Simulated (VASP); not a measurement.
# Cu3Ni2Bi (P6/mmm) in VASP: notebook

The runs below take Cu3Ni2Bi through single point, relaxation of cell and atoms, with PBEsol.

All numbers are computed with VASP 6.6.1; they aren't measurements. Logs are shortened: lines on timing, memory, paths and dates and some standing lists are left out, and cuts for length are marked.

## 1. The cell of the first run

Symmetry: P6/mmm, No. 191, hexagonal system. Conventional cell: a = 4.731 Å, b = 4.731 Å, c = 3.837 Å, α = 90.00°, β = 90.00°, γ = 120.00°. Cu (site symmetry mmm) has 4 Ni at 2.36 Å and 4 Cu at 2.37 Å and 4 Bi at 3.05 Å within 3.1 Å. Within 3.6 Å of Bi (site symmetry 6/mmm) lie 6 Ni at 2.73 Å and 12 Cu at 3.05 Å. Within 3.1 Å of Ni (site symmetry -6m2) lie 6 Cu at 2.36 Å and 3 Ni at 2.73 Å and 3 Bi at 2.73 Å.

## 2. Single point, PBEsol

Contents of INCAR:

```
SYSTEM = Cu3Ni2Bi
ALGO = Normal
EDIFF = 1E-7
ENCUT = 520
GGA = PS
ISIF = 2
ISMEAR = 0
LASPH = .TRUE.
LCHARG = .FALSE.
LREAL = .FALSE.
LWAVE = .FALSE.
NBANDS = 43
NELM = 100
PREC = Accurate
SIGMA = 0.1
```

Contents of KPOINTS:

```
k-points
0
G
  6 6 6
  0 0 0
```

Contents of POSCAR:

```
Cu3Ni2Bi
1.0
    4.7311172265      0.0000000000      0.0000000000
   -2.3655586132      4.0972677064      0.0000000000
    0.0000000000      0.0000000000      3.8373998342
Cu Bi Ni
3 1 2
Direct
    0.5000000000      0.0000000000      0.5000000000
    0.0000000000      0.5000000000      0.5000000000
    0.5000000000      0.5000000000      0.5000000000
    0.0000000000      0.0000000000      0.0000000000
    0.3333333333      0.6666666667      0.0000000000
    0.6666666667      0.3333333333      0.0000000000
```

Potentials or basis: VASP PAW PBE potentials, release 64 (Cu, Bi_d, Ni).

Launch:

```sh
cat potpaw_PBE.64/Cu/POTCAR potpaw_PBE.64/Bi_d/POTCAR potpaw_PBE.64/Ni/POTCAR > POTCAR
mpirun -np 1 vasp_std > vasp.out
```

OUTCAR:

```text
SYSTEM = Cu3Ni2Bi
   EDIFF = 1E-7
   ENCUT = 520
   GGA = PS
   ISIF = 2
   ISMEAR = 0
   LASPH = .TRUE.
   LREAL = .FALSE.
   NELM = 100
   PREC = Accurate

 ion  position               nearest neighbor table
   1  0.500  0.000  0.500-   5 2.36   6 2.36   5 2.36   6 2.36   3 2.37   3 2.37   2 2.37   2 2.37
                             4 3.05   4 3.05   4 3.05   4 3.05
   2  0.000  0.500  0.500-   5 2.36   6 2.36   5 2.36   6 2.36   1 2.37   1 2.37   3 2.37   3 2.37
                             4 3.05   4 3.05   4 3.05   4 3.05
   3  0.500  0.500  0.500-   5 2.36   6 2.36   5 2.36   6 2.36   1 2.37   1 2.37   2 2.37   2 2.37
                             4 3.05   4 3.05   4 3.05   4 3.05
   4  0.000  0.000  0.000-   5 2.73   6 2.73   5 2.73   6 2.73   6 2.73   5 2.73   2 3.05   2 3.05
                             2 3.05   2 3.05   3 3.05   3 3.05   3 3.05   3 3.05   1 3.05   1 3.05
   5  0.333  0.667  0.000-   1 2.36   1 2.36   2 2.36   2 2.36   3 2.36   3 2.36   6 2.73   4 2.73
                             6 2.73   4 2.73   4 2.73   6 2.73
   6  0.667  0.333  0.000-   1 2.36   1 2.36   2 2.36   2 2.36   3 2.36   3 2.36   5 2.73   4 2.73
                             5 2.73   4 2.73   4 2.73   5 2.73

  LATTYP: Found a hexagonal cell.
 ALAT       =     4.7311172265
 C/A-ratio  =     0.8110980241

  Lattice vectors:

 A1 = (   4.7311172265,   0.0000000000,   0.0000000000)
 A2 = (  -2.3655586132,   4.0972677064,   0.0000000000)
 A3 = (   0.0000000000,   0.0000000000,   3.8373998342)

Analysis of symmetry for initial positions (statically):
=====================================================================
 Subroutine PRICEL returns:
 Original cell was already a primitive cell.

 Routine SETGRP: Setting up the symmetry group for a
 hexagonal supercell.

 Subroutine GETGRP returns: Found 24 space group operations
 (whereof 24 operations were pure point group operations)
 out of a pool of 24 trial point group operations.

The static configuration has the point symmetry D_6h.

Analysis of symmetry for dynamics (positions and initial velocities):
=====================================================================
 Subroutine PRICEL returns:
 Original cell was already a primitive cell.

 Routine SETGRP: Setting up the symmetry group for a
 hexagonal supercell.

 Subroutine GETGRP returns: Found 24 space group operations
 (whereof 24 operations were pure point group operations)
 out of a pool of 24 trial point group operations.

The dynamic configuration has the point symmetry D_6h.

 Subroutine INISYM returns: Found 24 space group operations
 (whereof 24 operations are pure point group operations),
 and found     1 'primitive' translations

----------------------------------------------------------------------------------------

                                     Primitive cell

  volume of cell :      74.3867

  direct lattice vectors                    reciprocal lattice vectors
     4.731117227  0.000000000  0.000000000     0.211366566  0.122032544  0.000000000
    -2.365558613  4.097267706  0.000000000     0.000000000  0.244065087  0.000000000
     0.000000000  0.000000000  3.837399834     0.000000000  0.000000000  0.260593121

  length of vectors
     4.731117227  4.731117226  3.837399834     0.244065087  0.244065087  0.260593121

  position of ions in fractional coordinates (direct lattice)
     0.500000000  0.000000000  0.500000000
     0.000000000  0.500000000  0.500000000
     0.500000000  0.500000000  0.500000000
     0.000000000  0.000000000  0.000000000
     0.333333333  0.666666667  0.000000000
     0.666666667  0.333333333  0.000000000

  ion indices of the primitive-cell ions
   primitive index   ion index
                 1           1
                 2           2
                 3           3
                 4           4
                 5           5
                 6           6

----------------------------------------------------------------------------------------

 KPOINTS: k-points

Automatic generation of k-mesh.
 Grid dimensions read from file:
 generate k-points for:    6    6    6

 Generating k-lattice:

  Cartesian coordinates                     Fractional coordinates (reciprocal lattice)
     0.035227761  0.020338757  0.000000000     0.166666667  0.000000000  0.000000000
     0.000000000  0.040677515  0.000000000     0.000000000  0.166666667  0.000000000
     0.000000000  0.000000000  0.043432187     0.000000000  0.000000000  0.166666667

  Length of vectors
     0.040677515  0.040677515  0.043432187

  Shift w.r.t. Gamma in fractional coordinates (k-lattice)
     0.000000000  0.000000000  0.000000000

 Subroutine IBZKPT returns following result:
 ===========================================

 Found     28 irreducible k-points:

 Following reciprocal coordinates:
            Coordinates               Weight
  0.000000  0.000000  0.000000      1.000000
  0.166667  0.000000  0.000000      6.000000
  0.333333  0.000000  0.000000      6.000000
  0.500000  0.000000  0.000000      3.000000
  0.166667  0.166667  0.000000      6.000000
  0.333333  0.166667  0.000000     12.000000
[... 16 lines left out ...]
  0.166667  0.000000  0.500000      6.000000
  0.333333  0.000000  0.500000      6.000000
 [... further k-points ...]
   k-points           NKPTS =     28   k-points in BZ     NKDIM =     28   number of bands    NBANDS=     43
   number of dos      NEDOS =    301   number of ions     NIONS =      6
   total plane-waves  NPLWV =  38880
   dimension x,y,z NGX =    36 NGY =   36 NGZ =   30
   dimension x,y,z NGXF=    72 NGYF=   72 NGZF=   60
   ions per type =               3   1   2
   NGX,Y,Z   is equivalent  to a cutoff of  12.65, 12.65, 13.00 a.u.
   NGXF,Y,Z  is equivalent  to a cutoff of  25.30, 25.30, 25.99 a.u.
 SYSTEM =  Cu3Ni2Bi
   PREC   = accura    normal or accurate (medium, high low for compatibility)
   ISTART =      0    job   : 0-new  1-cont  2-samecut
   ICHARG =      2    charge: 1-file 2-atom 10-const
   ISPIN  =      1    spin polarized calculation?
   LNONCOLLINEAR =      F non collinear calculations
   LSORBIT =      F    spin-orbit coupling
   LASPH  =      T    aspherical Exc in radial PAW
   ENCUT  =  520.0 eV  38.22 Ry    6.18 a.u.   8.80  8.80  7.14*2*pi/ulx,y,z
   NELM   =    100;   NELMIN=  2; NELMDL= -5     # of ELM steps
   EDIFF  = 0.1E-06   stopping-criterion for ELM
   LREAL  =      F    real-space projection
   EDIFFG = 0.1E-05   stopping-criterion for IOM
   NSW    =      0    number of steps for IOM
   IBRION =     -1    ionic relax: 0-MD 1-quasi-New 2-CG
   NFREE  =      0    steps in history (QN), initial steepest desc. (CG)
   ISIF   =      2    stress and relaxation
   ISYM   =      2    0-nonsym 1-usesym 2-fastsym
   POTIM  = 0.5000    time-step for ionic-motion
   TEBEG  =    0.0;   TEEND  =   0.0 temperature during run
   PSTRESS=    0.0 pullay stress
   NELECT =      68.0000    total number of electrons
   NUPDOWN=      -1.0000    fix difference up-down
   EMIN   =  10.00;   EMAX   =-10.00  energy-range for DOS
   EFERMI =   0.00;   METHOD = LEGACY
   ISMEAR =     0;   SIGMA  =   0.10  broadening in eV -4-tet -1-fermi 0-gaus
   EFERMI_NEDOS =   21; number of points for ismear=-14 and -15
   IALGO  =     38    algorithm
   IMIX   =      4    mixing-type and parameters
     AMIX     =   0.40;   BMIX     =  1.00
     AMIX_MAG =   1.60;   BMIX_MAG =  1.00
  volume/ion in A,a.u.               =      12.40        83.66
  Fermi-wavevector in a.u.,A,eV,Ry     =   1.588837  3.002467 34.346602  2.524404
  Thomas-Fermi vector in A             =   2.687779
   LORBIT       =      0    0 simple, 1 ext, 2 COOP (PROOUT), +10 PAW based schemes
   GGA     = PS    functional components
   LHFCALC =     F    Hartree Fock is set to
   AEXX    =    0.0000 exact exchange contribution
   IVDW    =     0    specifies the selected vdW correction
   LEPSILON=     F    determine dielectric tensor
   LRPA    =     F    only Hartree local field effects (RPA)
 non-spin polarized calculation
 Gauss-broadening in eV      SIGMA  =   0.10
  energy-cutoff  :      520.00
  volume of cell :       74.39
 maximum number of plane-waves:      2036
 NGX is ok and might be reduce to    36
   NGX = 17   NGY = 17   NGZ = 15

 number of electron      68.0000011 magnetization

 Free energy of the ion-electron system (eV)
  ---------------------------------------------------
  ext. energy  EPLUGINS =         0.00000000
  ---------------------------------------------------
  free energy    TOTEN  =       -28.23747070 eV

  energy without entropy =      -28.21787314  energy(sigma->0) =      -28.22767192

 E-fermi :  10.2063     XC(G=0): -13.1710

 val. band max:       10.2017610403   @ k =   0.3333   0.0000   0.3333
 cond. band min:      10.2065220607   @ k =   0.1667   0.0000   0.1667
 fundamental gap:      0.0047610205
 Fermi energy:        10.2063106053

 k-point     1 :       0.0000    0.0000    0.0000
  band No.  band energies     occupation
      1     -12.8252      2.00000
      2     -12.7432      2.00000
      3     -12.7432      2.00000
      4     -12.7101      2.00000
      5     -12.7101      2.00000
      6      -2.9658      2.00000
[... 35 lines left out ...]
     42      17.9295      0.00000
     43      20.6496      0.00000

 k-point     2 :       0.1667    0.0000    0.0000
  band No.  band energies     occupation
      1     -12.8235      2.00000
      2     -12.7432      2.00000
      3     -12.7432      2.00000
      4     -12.7116      2.00000
      5     -12.7085      2.00000
      6      -2.7850      2.00000
[... 35 lines left out ...]
     42      17.7755      0.00000
     43      19.0528      0.00000

 k-point     3 :       0.3333    0.0000    0.0000
  band No.  band energies     occupation
      1     -12.8201      2.00000
      2     -12.7433      2.00000
      3     -12.7432      2.00000
      4     -12.7145      2.00000
      5     -12.7053      2.00000
      6      -2.3446      2.00000
[... 35 lines left out ...]
     42      17.6123      0.00000
     43      17.7205      0.00000

 k-point     4 :       0.5000    0.0000    0.0000
  band No.  band energies     occupation
      1     -12.8185      2.00000
      2     -12.7434      2.00000
      3     -12.7432      2.00000
      4     -12.7159      2.00000
      5     -12.7037      2.00000
      6      -2.0586      2.00000
[... 863 lines left out ...]
     42      16.5083      0.00000
     43      16.6359      0.00000

 k-point    23 :       0.1667    0.0000    0.5000
  band No.  band energies     occupation
      1     -12.7633      2.00000
      2     -12.7623      2.00000
      3     -12.7622      2.00000
      4     -12.7082      2.00000
      5     -12.7056      2.00000
      6      -1.6559      2.00000
[... 35 lines left out ...]
     42      17.0543      0.00000
     43      17.4335      0.00000

 k-point    24 :       0.3333    0.0000    0.5000
  band No.  band energies     occupation
      1     -12.7664      2.00000
      2     -12.7635      2.00000
      3     -12.7588      2.00000
      4     -12.7114      2.00000
      5     -12.7036      2.00000
      6      -1.3871      2.00000
[... 35 lines left out ...]
     42      18.2850      0.00000
     43      19.7526      0.00000

 [... further k-points ...]
[... 5 lines left out ...]
  --------------------------------------------------------------------------------------
  -------------------------------------------------------------------------------------
  Total        7.4653179      7.4653179     12.1999294      0.0000000     -0.0000000     -0.0000000
  in kB      160.7917589    160.7917589    262.7681949      0.0000000     -0.0000000     -0.0000000
  external PRESSURE =     194.7839042 kB  Pullay stress =       0.0000000 kB

 VOLUME and BASIS-vectors are now :
 -----------------------------------------------------------------------------
  energy-cutoff  :      520.00
  volume of cell :       74.39
      direct lattice vectors                 reciprocal lattice vectors
     4.731117227  0.000000000  0.000000000     0.211366566  0.122032544  0.000000000
    -2.365558613  4.097267706  0.000000000     0.000000000  0.244065087  0.000000000
     0.000000000  0.000000000  3.837399834     0.000000000  0.000000000  0.260593121

 POSITION                                       TOTAL-FORCE (eV/Angst)
 -----------------------------------------------------------------------------------
      2.36556      0.00000      1.91870        -0.000000      0.000000      0.000000
     -1.18278      2.04863      1.91870        -0.000000      0.000000      0.000000
      1.18278      2.04863      1.91870        -0.000000      0.000000      0.000000
      0.00000      0.00000      0.00000        -0.000000      0.000000      0.000000
     -0.00000      2.73151      0.00000         0.000000     -0.000000     -0.000000
      2.36556      1.36576      0.00000        -0.000000      0.000000      0.000000
 -----------------------------------------------------------------------------------
    total drift:                                0.000000      0.000000      0.000000

  FREE ENERGIE OF THE ION-ELECTRON SYSTEM (eV)
  ---------------------------------------------------
  free  energy   TOTEN  =       -28.2374707008 eV

  energy  without entropy=      -28.2178731378  energy(sigma->0) =      -28.22767192
```

Wall time 48 s (1 thread of Intel Xeon 6975P-C (Granite Rapids), shared host); peak memory 0.23 GiB.

What came out:

* Free energy: -28.2375 eV
* Pressure: 19.5 GPa
* Band gap on the k mesh: zero (band 34 reaches 11.88 eV, above the bottom of band 35 at 9.50 eV)

Stress tensor (GPa, compression positive):
```
16.08  0.00  0.00
 0.00 16.08  0.00
 0.00  0.00 26.28
```

Caveat: the PAW data sets were made with another functional, which shifts forces and pressure a little; spin-orbit coupling is left out, which moves the levels of the heavy elements. Spin polarisation is off, so any magnetic state and its effect on volume and gap are missing.

(Continued in part 2 of 3.)
